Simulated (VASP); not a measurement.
# Relaxed cell of NiTe2: a test of cutoff and mesh

Aim: test the relaxed volume of NiTe2 against cutoff and mesh. The starting structure is a measured crystal structure from the Crystallography Open Database. The first relaxation on each setting starts from this cell expanded by 3 % in volume.

Main program and level: VASP 6.6.1; Kohn-Sham DFT with plane waves and PAW; PBEsol.

The database entry behind the starting cell is an old determination (1938), so it need not match the best structure at ambient conditions.

## 1. Set-up

Symmetry: P-3m1, No. 164, trigonal system. Conventional cell: a = 3.869 Å, b = 3.869 Å, c = 5.308 Å, α = 90.00°, β = 90.00°, γ = 120.00°. Nearest to Te lie 3 Ni at 2.60 Å. Nearest to Ni lie 6 Te at 2.60 Å. Farther neighbours and most contacts between anions are not listed.

Structure file:

```
Te Ni
1.0
     3.86900    0.00000    0.00000
    -1.93450    3.35065    0.00000
     0.00000    0.00000   10.61600
Te Ni
4 2
Direct
  0.66667 0.33333 0.37500
  0.66667 0.33333 0.87500
  0.33333 0.66667 0.12500
  0.33333 0.66667 0.62500
  0.00000 0.00000 0.00000
  0.00000 0.00000 0.50000
```

## 2. Reference relaxation

This run starts from the cell of an earlier relaxation, which isn't shown; the restart sets up the plane waves anew.

INCAR reads:

```
SYSTEM = NiTe2
PREC = Accurate
ENCUT = 450
EDIFF = 1E-06
NELM = 100
ISMEAR = 0
SIGMA = 0.05
LREAL = .FALSE.
ALGO = Normal
GGA = PS
NBANDS = 31
ISPIN = 2
MAGMOM = 0 0 0 0 1 -1
LASPH = .TRUE.
LMAXMIX = 4
LORBIT = 11
LWAVE = .FALSE.
LCHARG = .FALSE.
KPAR = 8
IBRION = 2
NSW = 50
ISIF = 3
EDIFFG = -0.006
```

POSCAR reads:

```
NiTe2
1.0
    3.8343290455      0.0000000000      0.0000000000
   -1.9171645228      3.3206263599      0.0000000000
    0.0000000000      0.0000000000     10.2352900534
Te Ni
4 2
Direct
    0.6666666667      0.3333333333      0.3733820850
    0.6666666667      0.3333333333      0.8733820850
    0.3333333333      0.6666666667      0.1266179150
    0.3333333333      0.6666666667      0.6266179150
    0.0000000000      0.0000000000      0.0000000000
    0.0000000000      0.0000000000      0.5000000000
```

KPOINTS reads:

```
Automatic mesh
0
Gamma
9 9 4
0 0 0
```

PAW data sets: Te and Ni (PBE family, release 64).

Run with:

```console
> mpirun -np 8 vasp_std
```

The log of the run:

```text
[banner, memory and clock lines left out]
running    8 mpi-ranks, on    1 nodes
 distrk:  each k-point on    1 cores,    8 groups
 distr:  one band on    1 cores,    1 groups

 POSCAR found type information on POSCAR TeNi
 POSCAR found :  2 types and       6 ions
|                                                                             |
|           W    W    AA    RRRRR   N    N  II  N    N   GGGG   !!!           |
|           W    W   A  A   R    R  NN   N  II  NN   N  G    G  !!!           |
|           W    W  A    A  R    R  N N  N  II  N N  N  G       !!!           |
|           W WW W  AAAAAA  RRRRR   N  N N  II  N  N N  G  GGG   !            |
|           WW  WW  A    A  R   R   N   NN  II  N   NN  G    G                |
|           W    W  A    A  R    R  N    N  II  N    N   GGGG   !!!           |
|                                                                             |
|     For optimal performance we recommend to set                             |
|       NCORE = 2 up to number-of-cores-per-socket                            |
|     NCORE specifies how many cores store one orbital (NPAR=cpu/NCORE).      |
|     This setting can greatly improve the performance of VASP for DFT.       |
|     The default, NCORE=1 might be grossly inefficient on modern             |
|     multi-core architectures or massively parallel machines. Do your        |
|     Unfortunately you need to use the default for GW and RPA                |
|     calculations (for HF NCORE is supported but not extensively tested      |
|     yet).                                                                   |
|                                                                             |

|                                                                             |
|               ----> ADVICE to this user running VASP <----                  |
|                                                                             |
|     You enforced a specific xc type in the INCAR file but a different       |
|     [... a line on the potential file left out ...]
|     I HOPE YOU KNOW WHAT YOU ARE DOING!                                     |
|                                                                             |

 LDA part: xc-table for (Slater+PW92), standard interpolation
 POSCAR, INCAR and KPOINTS ok, starting setup
 FFT: planning ... GRIDC
 FFT: planning ... GRID_SOFT
 FFT: planning ... GRID
 WAVECAR not read
 entering main loop
       N       E                     dE             d eps       ncg     rms          rms(c)
DAV:   1     0.263938195151E+03    0.26394E+03   -0.16056E+04  5332   0.120E+03
DAV:   2    -0.661756770260E+01   -0.27056E+03   -0.25811E+03  5633   0.278E+02
DAV:   3    -0.292612742951E+02   -0.22644E+02   -0.21719E+02  6543   0.906E+01
DAV:   4    -0.300480770823E+02   -0.78680E+00   -0.78316E+00  6498   0.170E+01
DAV:   5    -0.300728384567E+02   -0.24761E-01   -0.24758E-01  7024   0.322E+00    0.226E+01
DAV:   6    -0.396088718781E+02   -0.95360E+01   -0.79573E+01  6087   0.141E+02    0.343E+01
DAV:   7    -0.287210134170E+02    0.10888E+02   -0.18374E+01  6643   0.806E+01    0.110E+01
DAV:   8    -0.285468236385E+02    0.17419E+00   -0.10027E+01  7539   0.519E+01    0.991E+00
DAV:   9    -0.279487166832E+02    0.59811E+00   -0.33482E+00  7381   0.246E+01    0.361E+00
DAV:  10    -0.279805313556E+02   -0.31815E-01   -0.15687E-01  6698   0.248E+00    0.293E+00
DAV:  11    -0.279718804537E+02    0.86509E-02   -0.28186E-02  6743   0.268E+00    0.145E+00
DAV:  12    -0.279712652919E+02    0.61516E-03   -0.41972E-03  7610   0.402E-01    0.935E-01
DAV:  13    -0.279711151832E+02    0.15011E-03   -0.16152E-04  6549   0.104E-01    0.589E-01
DAV:  14    -0.279707205718E+02    0.39461E-03   -0.32698E-04  7136   0.277E-01    0.312E-01
DAV:  15    -0.279705681161E+02    0.15246E-03   -0.33701E-04  7921   0.258E-01    0.990E-02
DAV:  16    -0.279705650713E+02    0.30448E-05   -0.57641E-05  6542   0.443E-02    0.164E-02
DAV:  17    -0.279705656401E+02   -0.56882E-06   -0.34412E-06  5734   0.130E-02
   1 F= -.27970566E+02 E0= -.27968561E+02  d E =-.279706E+02  mag=     0.0000
[... from here on, the cycles between the ionic steps are left out ...]
   2 F= -.27970541E+02 E0= -.27968546E+02  d E =0.244114E-04  mag=     0.0000
   3 F= -.27970528E+02 E0= -.27968535E+02  d E =0.377523E-04  mag=    -0.0000
   4 F= -.27970540E+02 E0= -.27968545E+02  d E =0.258522E-04  mag=     0.0000
   5 F= -.27970555E+02 E0= -.27968558E+02  d E =-.151393E-04  mag=     0.0000
   6 F= -.27970564E+02 E0= -.27968564E+02  d E =-.242979E-04  mag=    -0.0000
   7 F= -.27970564E+02 E0= -.27968559E+02  d E =-.246420E-04  mag=     0.0000
   8 F= -.27970494E+02 E0= -.27968478E+02  d E =0.462660E-04  mag=     0.0000
   9 F= -.27970534E+02 E0= -.27968523E+02  d E =0.549118E-05  mag=    -0.0000
  10 F= -.27970561E+02 E0= -.27968554E+02  d E =-.209078E-04  mag=     0.0000
  11 F= -.27970564E+02 E0= -.27968558E+02  d E =-.238676E-04  mag=    -0.0000
 curvature:  -0.01 expect dE=-0.706E-06 dE for cont linesearch -0.705E-06
 ZBRENT: interpolating
 opt :   0.3083  next Energy=   -27.970565 (dE=-0.249E-04)
 bond charge predicted
       N       E                     dE             d eps       ncg     rms          rms(c)
DAV:   1    -0.279705642623E+02   -0.77885E-06   -0.12392E-06  2666   0.110E-02    0.584E-03
DAV:   2    -0.279705658019E+02   -0.15397E-05   -0.83470E-06  5002   0.513E-02    0.128E-02
DAV:   3    -0.279705640127E+02    0.17893E-05   -0.48768E-06  4142   0.403E-02    0.121E-03
DAV:   4    -0.279705640054E+02    0.72332E-08   -0.18954E-07  2666   0.184E-03
  12 F= -.27970564E+02 E0= -.27968558E+02  d E =-.242175E-04  mag=     0.0000
 curvature:  -0.00 expect dE=-0.476E-07 dE for cont linesearch -0.473E-07
 trial: gam= 0.00000 g(F)=  0.101E-05 g(S)=  0.259E-04 ort =-0.123E-03 (trialstep = 0.124E+00)
 search vector abs. value=  0.270E-04
 reached required accuracy - stopping structural energy minimisation
```

Wall time 4.6 min (8 MPI ranks of AMD EPYC 7R43, shared host); peak memory 3.2 GiB.

The logs omit lines about the potential files and the build; timing stands in the text.

OUTCAR, selected parts (step 2):

```text
ion  position               nearest neighbor table
   1  0.667  0.333  0.373-   6 2.57   6 2.57   6 2.57   3 3.36   3 3.36   3 3.36   4 3.41   4 3.41
                             4 3.41
   2  0.667  0.333  0.873-   5 2.57   5 2.57   5 2.57   4 3.36   4 3.36   4 3.36   3 3.41   3 3.41
                             3 3.41
   3  0.333  0.667  0.127-   5 2.57   5 2.57   5 2.57   1 3.36   1 3.36   1 3.36   2 3.41   2 3.41
                             2 3.41
   4  0.333  0.667  0.627-   6 2.57   6 2.57   6 2.57   2 3.36   2 3.36   2 3.36   1 3.41   1 3.41
                             1 3.41
   5  0.000  0.000  0.000-   2 2.57   3 2.57   2 2.57   3 2.57   2 2.57   3 2.57
   6  0.000  0.000  0.500-   1 2.57   4 2.57   1 2.57   4 2.57   1 2.57   4 2.57

  LATTYP: Found a hexagonal cell.
 ALAT       =     3.8343290455
 C/A-ratio  =     2.6693822914

 Subroutine GETGRP returns: Found 12 space group operations
 (whereof 12 operations were pure point group operations)

The static configuration has the point symmetry D_3d.

 Found     43 irreducible k-points:

   k-points           NKPTS =     43   k-points in BZ     NKDIM =     43   number of bands    NBANDS=     31

   dimension x,y,z NGX =    28 NGY =   28 NGZ =   72
   dimension x,y,z NGXF=    56 NGYF=   56 NGZF=  144

   ENCUT  =  450.0 eV  33.07 Ry    5.75 a.u.   6.63  6.63 17.70*2*pi/ulx,y,z

   NELECT =      44.0000    total number of electrons

 k-points in reciprocal lattice and weights: Automatic mesh
   0.00000000  0.00000000  0.00000000       0.003
   0.11111111 -0.00000000  0.00000000       0.019
   0.22222222 -0.00000000  0.00000000       0.019
   0.33333333 -0.00000000  0.00000000       0.019
   0.44444444 -0.00000000  0.00000000       0.019
   0.11111111  0.11111111  0.00000000       0.019
   0.22222222  0.11111111  0.00000000       0.037
   0.33333333  0.11111111  0.00000000       0.037
   0.44444444  0.11111111  0.00000000       0.019
[...]
0.33333333  0.22222222  0.50000000       0.037
   0.33333333  0.33333333  0.50000000       0.006

 average (electrostatic) potential at core
       1 -86.1264       2 -86.1264       3 -86.1264       4 -86.1264       5 -82.8343
       6 -82.8343

 E-fermi :   8.6657

 spin component 1
 k-point     1 :       0.0000    0.0000    0.0000
  band No.  band energies     occupation
    ...
     15       6.8754      1.00000
     16       6.8995      1.00000
     17       7.9946      1.00000
     18       8.2462      1.00000
     19       8.2462      1.00000
     20       8.8948      0.00000
     21       8.8948      0.00000
     22       9.4618      0.00000
     23       9.4618      0.00000
     24      10.3363      0.00000
    ...

 k-point     2 :       0.1111   -0.0000    0.0000
  band No.  band energies     occupation
    ...
     16       6.9987      1.00000
     17       7.2915      1.00000
     18       7.7619      1.00000
     19       8.1689      1.00000
     20       8.2152      1.00000
     21       8.7521      0.00723
     22       9.2006      0.00000
     23       9.5261      0.00000
     24       9.9387      0.00000
     25      10.0397      0.00000
    ...

 k-point     3 :       0.2222   -0.0000    0.0000
  band No.  band energies     occupation
    ...
     18       7.4233      1.00000
     19       7.6298      1.00000
     20       7.8751      1.00000
     21       8.0504      1.00000
     22       8.2614      1.00000
     23       9.3378      0.00000
     24       9.3414      0.00000
     25      10.3352      0.00000
     26      10.5312      0.00000
     27      12.6906      0.00000
    ...

 k-point     4 :       0.3333   -0.0000    0.0000
  band No.  band energies     occupation
    ...
     18       6.8420      1.00000
     19       6.8592      1.00000
     20       7.3240      1.00000
     21       7.3414      1.00000
     22       8.3584      1.00000
     23       9.0246      0.00000
     24       9.3212      0.00000
     25       9.4841      0.00000
     26      10.7391      0.00000
     27      12.1001      0.00000
    ...

 k-point     5 :       0.4444   -0.0000    0.0000
  band No.  band energies     occupation
    ...
     19       6.6468      1.00000
     20       6.7684      1.00000
     21       6.8376      1.00000
     22       8.3188      1.00000
     23       8.6147      0.92531
     24       8.9183      0.00000
     25       9.7389      0.00000
     26      10.7994      0.00000
     27      11.8304      0.00000
     28      13.1226      0.00000
    ...

 k-point     6 :       0.1111    0.1111    0.0000
  band No.  band energies     occupation
    ...
     18       7.2611      1.00000
     19       7.4212      1.00000
     20       8.3090      1.00000
     21       8.3482      1.00000
     22       8.6094      0.94423
     23       9.4271      0.00000
     24       9.6370      0.00000
     25       9.8717      0.00000
     26      10.6608      0.00000
     27      13.5346      0.00000
    ...

  Total       -0.0333741     -0.0333741     -0.0316109      0.0000000      0.0000000     -0.0000000
  in kB       -0.4102712     -0.4102712     -0.3885951      0.0000000      0.0000000     -0.0000000
  external PRESSURE =      -0.4030458 kB  Pullay stress =       0.0000000 kB

  energy-cutoff  :      450.00
  volume of cell :      130.33
      direct lattice vectors                 reciprocal lattice vectors
     3.834541433 -0.000000000 -0.000000000     0.260787376  0.150565662  0.000000000
    -1.917270716  3.320810292  0.000000000     0.000000000  0.301131324 -0.000000000
    -0.000000000  0.000000000 10.235102511     0.000000000  0.000000000  0.097702978

 POSITION                                       TOTAL-FORCE (eV/Angst)
 -----------------------------------------------------------------------------------
      1.91727      1.10694      3.82158        -0.000000     -0.000000      0.002292
      1.91727      1.10694      8.93913        -0.000000     -0.000000      0.002292
     -0.00000      2.21387      1.29597         0.000000      0.000000     -0.002292
     -0.00000      2.21387      6.41352         0.000000      0.000000     -0.002292
      0.00000      0.00000      0.00000        -0.000000     -0.000000      0.000000
     -0.00000      0.00000      5.11755        -0.000000     -0.000000      0.000000
 -----------------------------------------------------------------------------------
    total drift:                               -0.000000      0.000000      0.000000

  FREE ENERGIE OF THE ION-ELECTRON SYSTEM (eV)
  ---------------------------------------------------
  free  energy   TOTEN  =       -27.9705640054 eV

  energy  without entropy=      -27.9665527255  energy(sigma->0) =      -27.96855837

 reached required accuracy - stopping structural energy minimisation

 total charge
# of ion       s       p       d       tot
------------------------------------------
    1        1.403   1.863   0.070   3.336
    2        1.403   1.863   0.070   3.336
    3        1.403   1.863   0.070   3.336
    4        1.403   1.863   0.070   3.336
    5        0.451   0.518   8.416   9.385
    6        0.451   0.518   8.416   9.385
--------------------------------------------------
tot          6.513   8.489  17.113  32.114

 magnetization (x)
# of ion       s       p       d       tot
------------------------------------------
    1       -0.000  -0.000   0.000  -0.000
    2        0.000   0.000  -0.000   0.000
    3        0.000   0.000  -0.000   0.000
    4       -0.000  -0.000   0.000  -0.000
    5       -0.000  -0.000  -0.000  -0.000
    6        0.000   0.000   0.000   0.000
--------------------------------------------------
tot          0.000   0.000   0.000   0.000

[... 1 further part left out ...]
```

Logs of long relaxations may skip ionic steps without a mark.

The moments of the start collapse, so the state is non-magnetic; other starts or orders were not tried. The PAW data sets were made with PBE, which is usual practice but a small mismatch for other functionals. The run keeps the 12 symmetry operations of its start, so it cannot find a distortion of lower symmetry.

The reference relaxation ends at 21.722 Å³ an atom.

## 3. Relaxation with a cutoff of 270 eV

Against step 2 the input has ENCUT = 270. This run starts from the cell of an earlier relaxation, which isn't shown; the restart sets up the plane waves anew.

INCAR: that of step 2 with these lines changed.

```diff
@@ -2,3 +2,3 @@
 PREC = Accurate
-ENCUT = 450
+ENCUT = 270
 EDIFF = 1E-06
```

POSCAR reads:

```
NiTe2
1.0
    3.8308926487      0.0000000000      0.0000000000
   -1.9154463244      3.3176503529      0.0000000000
    0.0000000000      0.0000000000     10.2325508046
Te Ni
4 2
Direct
    0.6666666667      0.3333333333      0.3732408340
    0.6666666667      0.3333333333      0.8732408340
    0.3333333333      0.6666666667      0.1267591660
    0.3333333333      0.6666666667      0.6267591660
    0.0000000000      0.0000000000      0.0000000000
    0.0000000000      0.0000000000      0.5000000000
```

KPOINTS is that of step 2.

Run with:

```console
> mpirun -np 8 vasp_std
```

The log of the run:

```text
[banner, memory and clock lines left out]
running    8 mpi-ranks, on    1 nodes
[...]
[... a notice as in an earlier step ...]

 [... a notice as in an earlier step ...]

 LDA part: xc-table for (Slater+PW92), standard interpolation
 POSCAR, INCAR and KPOINTS ok, starting setup
[...]
entering main loop
       N       E                     dE             d eps       ncg     rms          rms(c)
DAV:   1     0.194220362927E+03    0.19422E+03   -0.11768E+04  5332   0.783E+02
DAV:   2    -0.153336075339E+02   -0.20955E+03   -0.19989E+03  5843   0.218E+02
DAV:   3    -0.296797000685E+02   -0.14346E+02   -0.13954E+02  6436   0.637E+01
DAV:   4    -0.300564016991E+02   -0.37670E+00   -0.37613E+00  6650   0.116E+01
[...]
DAV:  15    -0.279706279056E+02    0.11985E-03   -0.24748E-04  7473   0.203E-01    0.933E-02
DAV:  16    -0.279706223551E+02    0.55505E-05   -0.40168E-05  6421   0.355E-02    0.242E-02
DAV:  17    -0.279706216813E+02    0.67383E-06   -0.23317E-06  4769   0.129E-02
[...]
2 F= -.27970267E+02 E0= -.27968454E+02  d E =0.354631E-03  mag=    -0.0000
   3 F= -.27971432E+02 E0= -.27969548E+02  d E =-.810276E-03  mag=    -0.0000
   4 F= -.27971421E+02 E0= -.27969532E+02  d E =-.799664E-03  mag=     0.0000
   5 F= -.27971425E+02 E0= -.27969536E+02  d E =-.803122E-03  mag=    -0.0000
   6 F= -.27971430E+02 E0= -.27969544E+02  d E =-.808684E-03  mag=     0.0000
   7 F= -.27971612E+02 E0= -.27969761E+02  d E =-.181544E-03  mag=    -0.0000
   8 F= -.27971752E+02 E0= -.27969975E+02  d E =-.321171E-03  mag=     0.0000
   9 F= -.27971773E+02 E0= -.27969984E+02  d E =-.342562E-03  mag=    -0.0000
  10 F= -.27971754E+02 E0= -.27969945E+02  d E =-.324074E-03  mag=     0.0000
  11 F= -.27971767E+02 E0= -.27969964E+02  d E =-.336288E-03  mag=     0.0000
  12 F= -.27971774E+02 E0= -.27969979E+02  d E =-.343339E-03  mag=    -0.0000
  13 F= -.27971774E+02 E0= -.27969981E+02  d E =-.343736E-03  mag=     0.0000
  14 F= -.27971774E+02 E0= -.27969983E+02  d E =-.343366E-03  mag=     0.0000
  15 F= -.27971724E+02 E0= -.27969957E+02  d E =0.492943E-04  mag=    -0.0000
  16 F= -.27971779E+02 E0= -.27969995E+02  d E =-.486779E-05  mag=    -0.0000
  17 F= -.27971776E+02 E0= -.27969987E+02  d E =-.219124E-05  mag=    -0.0000
[...]
reached required accuracy - stopping structural energy minimisation
```

Elapsed: 4.6 min, on 8 MPI ranks; peak memory 2.1 GiB.

(Continued in part 2 of 2.)

[Lines on the potential files, build, host, timing and source positions are cut from VASP's logs without a mark.]

[Logs are printed without paths, hosts, clocks, repeated set-up lines and the standing remarks that a program may print on its own settings, such as how far it seeks lower states.]

[Hosts, paths, dates, database ids (printed as entryN), source tags and the programs' standing remarks are cut or masked in the printed files.]
